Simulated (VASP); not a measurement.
# TiRu3 (C2) in VASP: single point with PBE

Aim: the single point of TiRu3 with PBE.

All numbers are computed with VASP 6.6.1; they aren't measurements. Logs are shortened: lines on timing, memory, paths and dates and some standing lists are left out, and cuts for length are marked.

### Step 1. The cell of the first run

Symmetry: C2, No. 5, monoclinic system. Conventional cell: a = 5.294 Å, b = 5.196 Å, c = 3.799 Å, α = 90.00°, β = 93.32°, γ = 90.00°. Ti (site symmetry 2) has 12 Ru at 2.47 to 2.82 Å within 3.3 Å. Within 3.3 Å of Ru (site symmetry 1) lie 4 Ti at 2.47 to 2.82 Å and 8 Ru at 2.47 to 2.83 Å. Ru (site symmetry 2) has 4 Ti at 2.56 to 2.65 Å and 8 Ru at 2.60 to 2.74 Å within 3.4 Å.

### Step 2. Single point, PBE (strained and its atoms moved)

Input file INCAR:

```
SYSTEM = TiRu3
PREC = Accurate
ENCUT = 520
EDIFF = 1E-6
ISMEAR = 0
SIGMA = 0.1
LREAL = .False.
LASPH = .True.
NELM = 100
ALGO = Normal
ISIF = 2
LWAVE = .False.
LCHARG = .True.
GGA = PE
LELF = .True.
LVHAR = .True.
NBANDS = 35
```

Input file KPOINTS:

```
regular mesh
0
Gamma
  10 10 10
  0 0 0
```

Input file POSCAR:

```
TiRu3
1.0
    3.7979078477     -0.0771916800      0.0771916800
   -0.0771916800      3.7081339238     -0.0338099558
    0.0771916800     -0.0338099558      3.7081339238
Ti Ru
1 3
Direct
    0.0000000000      0.0169319260      0.0169319260
    0.4939992651      0.4697393218      0.0038920221
    0.5060007349      0.0038920221      0.4697393218
    0.0000000000      0.5094367301      0.5094367301
```

Potentials or basis: VASP PAW PBE potentials, release 64 (Ti_sv, Ru_pv).

Started as:

```console
$ cat potpaw_PBE.64/Ti_sv/POTCAR potpaw_PBE.64/Ru_pv/POTCAR > POTCAR
$ mpirun -np 1 vasp_std > vasp.out
```

OUTCAR:

```text
SYSTEM = TiRu3
   PREC = Accurate
   ENCUT = 520
   EDIFF = 1E-6
   ISMEAR = 0
   LREAL = .False.
   LASPH = .True.
   NELM = 100
   ISIF = 2
   GGA = PE

 ion  position               nearest neighbor table
   1  0.000  0.017  0.017-   3 2.47   2 2.47   4 2.56   3 2.61   2 2.61   4 2.64   4 2.65   4 2.65
                             3 2.74   2 2.74   3 2.82   2 2.82
   2  0.494  0.470  0.004-   1 2.47   3 2.47   4 2.60   4 2.60   3 2.60   3 2.60   1 2.61   4 2.69
                             4 2.74   1 2.74   1 2.82   3 2.83
   3  0.506  0.004  0.470-   1 2.47   2 2.47   4 2.60   4 2.60   2 2.60   2 2.60   1 2.61   4 2.69
                             4 2.74   1 2.74   1 2.82   2 2.83
   4  0.000  0.509  0.509-   1 2.56   3 2.60   2 2.60   3 2.60   2 2.60   1 2.64   1 2.65   1 2.65
                             2 2.69   3 2.69   3 2.74   2 2.74

  LATTYP: Found a base centered monoclinic cell.
 ALAT       =     5.2941592551
 B/A-ratio  =     0.9815116127
 C/A-ratio  =     0.7176732405
 COS(beta)  =    -0.0578685417

  Lattice vectors:

 A1 = (  -0.0771916800,   0.0338099558,  -3.7081339238)
 A2 = (  -0.0771916800,   3.7081339238,  -0.0338099558)
 A3 = (   3.7979078477,  -0.0771916800,   0.0771916800)

Analysis of symmetry for initial positions (statically):
=====================================================================
 Subroutine PRICEL returns:
 Original cell was already a primitive cell.

 Routine SETGRP: Setting up the symmetry group for a
 base centered monoclinic supercell.

 Subroutine GETGRP returns: Found  2 space group operations
 (whereof  2 operations were pure point group operations)
 out of a pool of  4 trial point group operations.

The static configuration has the point symmetry C_2 .

Analysis of symmetry for dynamics (positions and initial velocities):
=====================================================================
 Subroutine PRICEL returns:
 Original cell was already a primitive cell.

 Routine SETGRP: Setting up the symmetry group for a
 base centered monoclinic supercell.

 Subroutine GETGRP returns: Found  2 space group operations
 (whereof  2 operations were pure point group operations)
 out of a pool of  4 trial point group operations.

The dynamic configuration has the point symmetry C_2 .

 Subroutine INISYM returns: Found  2 space group operations
 (whereof  2 operations are pure point group operations),
 and found     1 'primitive' translations

----------------------------------------------------------------------------------------

                                     Primitive cell

  volume of cell :      52.1741

  direct lattice vectors                    reciprocal lattice vectors
     3.797907848 -0.077191680  0.077191680     0.263523839  0.005436171 -0.005436171
    -0.077191680  3.708133924 -0.033809956     0.005436171  0.269811986  0.002346923
     0.077191680 -0.033809956  3.708133924    -0.005436171  0.002346923  0.269811986

  length of vectors
     3.799476428  3.709091380  3.709091380     0.263635956  0.269876949  0.269876949

  position of ions in fractional coordinates (direct lattice)
     1.000000000  0.016931926  0.016931926
     0.493999265  0.469739322  0.003892022
     0.506000735  0.003892022  0.469739322
     1.000000000  0.509436730  0.509436730

  ion indices of the primitive-cell ions
   primitive index   ion index
                 1           1
                 2           2
                 3           3
                 4           4

----------------------------------------------------------------------------------------

 KPOINTS: regular mesh

Automatic generation of k-mesh.
 Grid dimensions read from file:
 generate k-points for:   10   10   10

 Generating k-lattice:

  Cartesian coordinates                     Fractional coordinates (reciprocal lattice)
     0.026352384  0.000543617 -0.000543617     0.100000000 -0.000000000  0.000000000
     0.000543617  0.026981199  0.000234692    -0.000000000  0.100000000  0.000000000
    -0.000543617  0.000234692  0.026981199     0.000000000  0.000000000  0.100000000

  Length of vectors
     0.026363596  0.026987695  0.026987695

  Shift w.r.t. Gamma in fractional coordinates (k-lattice)
     0.000000000  0.000000000  0.000000000

 Subroutine IBZKPT returns following result:
 ===========================================

 Found    282 irreducible k-points:

 Following reciprocal coordinates:
            Coordinates               Weight
  0.000000  0.000000  0.000000      1.000000
  0.100000  0.000000  0.000000      2.000000
  0.200000  0.000000  0.000000      2.000000
  0.300000  0.000000 -0.000000      2.000000
  0.400000  0.000000 -0.000000      2.000000
  0.500000  0.000000 -0.000000      1.000000
[... 16 lines left out ...]
 -0.400000  0.200000  0.000000      4.000000
 -0.300000  0.200000  0.000000      4.000000
 [... further k-points ...]
   k-points           NKPTS =    282   k-points in BZ     NKDIM =    282   number of bands    NBANDS=     35
   number of dos      NEDOS =    301   number of ions     NIONS =      4
   total plane-waves  NPLWV =  21952
   dimension x,y,z NGX =    28 NGY =   28 NGZ =   28
   dimension x,y,z NGXF=    56 NGYF=   56 NGZF=   56
   ions per type =               1   3
   NGX,Y,Z   is equivalent  to a cutoff of  12.25, 12.55, 12.55 a.u.
   NGXF,Y,Z  is equivalent  to a cutoff of  24.50, 25.10, 25.10 a.u.
 SYSTEM =  TiRu3
   PREC   = accura    normal or accurate (medium, high low for compatibility)
   ISTART =      0    job   : 0-new  1-cont  2-samecut
   ICHARG =      2    charge: 1-file 2-atom 10-const
   ISPIN  =      1    spin polarized calculation?
   LNONCOLLINEAR =      F non collinear calculations
   LSORBIT =      F    spin-orbit coupling
   LASPH  =      T    aspherical Exc in radial PAW
   ENCUT  =  520.0 eV  38.22 Ry    6.18 a.u.   7.06  6.90  6.90*2*pi/ulx,y,z
   NELM   =    100;   NELMIN=  2; NELMDL= -5     # of ELM steps
   EDIFF  = 0.1E-05   stopping-criterion for ELM
   LREAL  =      F    real-space projection
   EDIFFG = 0.1E-04   stopping-criterion for IOM
   NSW    =      0    number of steps for IOM
   IBRION =     -1    ionic relax: 0-MD 1-quasi-New 2-CG
   NFREE  =      0    steps in history (QN), initial steepest desc. (CG)
   ISIF   =      2    stress and relaxation
   ISYM   =      2    0-nonsym 1-usesym 2-fastsym
   POTIM  = 0.5000    time-step for ionic-motion
   TEBEG  =    0.0;   TEEND  =   0.0 temperature during run
   PSTRESS=    0.0 pullay stress
   NELECT =      54.0000    total number of electrons
   NUPDOWN=      -1.0000    fix difference up-down
   EMIN   =  10.00;   EMAX   =-10.00  energy-range for DOS
   EFERMI =   0.00;   METHOD = LEGACY
   ISMEAR =     0;   SIGMA  =   0.10  broadening in eV -4-tet -1-fermi 0-gaus
   EFERMI_NEDOS =   21; number of points for ismear=-14 and -15
   IALGO  =     38    algorithm
   IMIX   =      4    mixing-type and parameters
     AMIX     =   0.40;   BMIX     =  1.00
     AMIX_MAG =   1.60;   BMIX_MAG =  1.00
  volume/ion in A,a.u.               =      13.04        88.02
  Fermi-wavevector in a.u.,A,eV,Ry     =   1.655978  3.129344 37.310741  2.742262
  Thomas-Fermi vector in A             =   2.743981
   LORBIT       =      0    0 simple, 1 ext, 2 COOP (PROOUT), +10 PAW based schemes
   GGA     = PE    functional components
   LHFCALC =     F    Hartree Fock is set to
   AEXX    =    0.0000 exact exchange contribution
   IVDW    =     0    specifies the selected vdW correction
   LEPSILON=     F    determine dielectric tensor
   LRPA    =     F    only Hartree local field effects (RPA)
 non-spin polarized calculation
 Gauss-broadening in eV      SIGMA  =   0.10
  energy-cutoff  :      520.00
  volume of cell :       52.17
 maximum number of plane-waves:      1425
   NGX = 15   NGY = 13   NGZ = 13

 number of electron      54.0000008 magnetization

 Free energy of the ion-electron system (eV)
  ---------------------------------------------------
  ext. energy  EPLUGINS =         0.00000000
  ---------------------------------------------------
  free energy    TOTEN  =       -35.53245070 eV

  energy without entropy =      -35.51088627  energy(sigma->0) =      -35.52166848

 E-fermi :  12.8588     XC(G=0): -13.9795

 val. band max:       12.8583462882   @ k =  -0.4000   0.4000   0.2000
 cond. band min:      12.8639068600   @ k =   0.2000   0.4000   0.1000
 fundamental gap:      0.0055605719
 Fermi energy:        12.8588370748

 k-point     1 :       0.0000    0.0000    0.0000
  band No.  band energies     occupation
      1     -43.5656      2.00000
      2     -30.2037      2.00000
      3     -30.1904      2.00000
      4     -30.0758      2.00000
      5     -29.6326      2.00000
      6     -29.5715      2.00000
[... 27 lines left out ...]
     34      17.0537      0.00000
     35      17.2540      0.00000

 k-point     2 :       0.1000    0.0000    0.0000
  band No.  band energies     occupation
      1     -43.5659      2.00000
      2     -30.1912      2.00000
      3     -30.1778      2.00000
      4     -30.0626      2.00000
      5     -29.6340      2.00000
      6     -29.5739      2.00000
[... 27 lines left out ...]
     34      16.7885      0.00000
     35      17.2534      0.00000

 k-point     3 :       0.2000    0.0000    0.0000
  band No.  band energies     occupation
      1     -43.5665      2.00000
      2     -30.1624      2.00000
      3     -30.1398      2.00000
      4     -30.0213      2.00000
      5     -29.6378      2.00000
      6     -29.5823      2.00000
[... 27 lines left out ...]
     34      16.3913      0.00000
     35      17.2516      0.00000
[... 723 lines left out ...]
 k-point    23 :      -0.4000    0.2000    0.0000
  band No.  band energies     occupation
      1     -43.5676      2.00000
      2     -30.1157      2.00000
      3     -30.0294      2.00000
      4     -29.8704      2.00000
      5     -29.7359      2.00000
      6     -29.6191      2.00000
[... 27 lines left out ...]
     34      16.3848      0.00000
     35      16.5905      0.00000

 k-point    24 :      -0.3000    0.2000    0.0000
  band No.  band energies     occupation
      1     -43.5671      2.00000
      2     -30.1509      2.00000
      3     -30.0687      2.00000
      4     -29.8984      2.00000
      5     -29.7461      2.00000
      6     -29.6019      2.00000
[... 27 lines left out ...]
     34      16.4232      0.00000
     35      17.3804      0.00000

 [... further k-points ...]

------------------------ aborting loop because EDIFF is reached ----------------------------------------

  FORCE on cell =-STRESS in cart. coord.  units (eV):
  Direction    XX          YY          ZZ          XY          YZ          ZX
  --------------------------------------------------------------------------------------
  -------------------------------------------------------------------------------------
  Total        9.5120067     10.4546586     10.4546586      2.5664881      0.2960855     -2.5664882
  in kB      292.0975554    321.0447938    321.0447938     78.8124873      9.0922813    -78.8124893
  external PRESSURE =     311.3957144 kB  Pullay stress =       0.0000000 kB

 VOLUME and BASIS-vectors are now :
 -----------------------------------------------------------------------------
  energy-cutoff  :      520.00
  volume of cell :       52.17
      direct lattice vectors                 reciprocal lattice vectors
     3.797907848 -0.077191680  0.077191680     0.263523839  0.005436171 -0.005436171
    -0.077191680  3.708133924 -0.033809956     0.005436171  0.269811986  0.002346923
     0.077191680 -0.033809956  3.708133924    -0.005436171  0.002346923  0.269811986

 POSITION                                       TOTAL-FORCE (eV/Angst)
 -----------------------------------------------------------------------------------
      0.00000      0.06221      0.06221        -0.000000     -1.013777     -1.013777
      1.84020      1.70359      0.03668         0.493675      1.654304     -0.807104
      1.95770     -0.04051      1.78078        -0.493675     -0.807104      1.654304
      0.00000      1.87184      1.87184        -0.000000      0.166577      0.166577
 -----------------------------------------------------------------------------------
    total drift:                                0.000001      0.000129      0.000129

  FREE ENERGIE OF THE ION-ELECTRON SYSTEM (eV)
  ---------------------------------------------------
  free  energy   TOTEN  =       -35.5324506953 eV

  energy  without entropy=      -35.5108862651  energy(sigma->0) =      -35.52166848
```

It took 4.6 min on 1 thread of AMD EPYC 9R45 (Zen 5), shared host; peak memory 0.46 GiB.

Results:

| Quantity | Value |
| --- | --- |
| Free energy | -35.5325 eV |
| Pressure | 31.1 GPa |
| Largest force | 1.906 eV/Å |
| Band gap on the k mesh | zero (bands 27 and 28 overlap by 3.42 eV) |

Forces on the atoms (eV/Å):
```
Ti   0.000 -1.014 -1.014
Ru   0.494  1.654 -0.807
Ru  -0.494 -0.807  1.654
Ru   0.000  0.167  0.167
```

Levels at points of the mesh, in eV from the Fermi level:
| k point | band 23 | band 24 | band 25 | band 26 | band 27 | band 28 | band 29 | band 30 | band 31 | band 32 |
| --- | --- | --- | --- | --- | --- | --- | --- | --- | --- | --- |
| (0.00, 0.00, 0.00) | -1.39 | 0.48 | 0.79 | 1.85 | 2.62 | 2.63 | 2.80 | 3.29 | 3.51 | 3.93 |
| (0.50, 0.00, 0.00) | -2.50 | -1.34 | -0.97 | -0.32 | -0.31 | -0.31 | 1.19 | 1.54 | 1.82 | 2.17 |
| (0.00, 0.50, 0.00) | -2.46 | -1.27 | -0.77 | -0.63 | -0.25 | 0.07 | 0.98 | 1.35 | 1.72 | 2.30 |
| (0.50, 0.50, 0.00) | -2.34 | -2.27 | -1.41 | -1.14 | -0.98 | -0.74 | 0.02 | 0.20 | 1.89 | 1.98 |
| (0.00, 0.50, 0.50) | -2.44 | -2.23 | -1.51 | -1.05 | -0.94 | -0.42 | -0.05 | 0.21 | 2.00 | 2.14 |
| (0.50, 0.50, 0.50) | -1.58 | -1.22 | -0.83 | 0.82 | 1.35 | 1.58 | 1.73 | 1.92 | 2.11 | 2.55 |

Caveat: the cell differs from its parent crystal (strained and its atoms moved); the cell stands under pressure; forces of over 1 eV/Å act on the atoms, so gaps and moduli don't describe the material at rest.
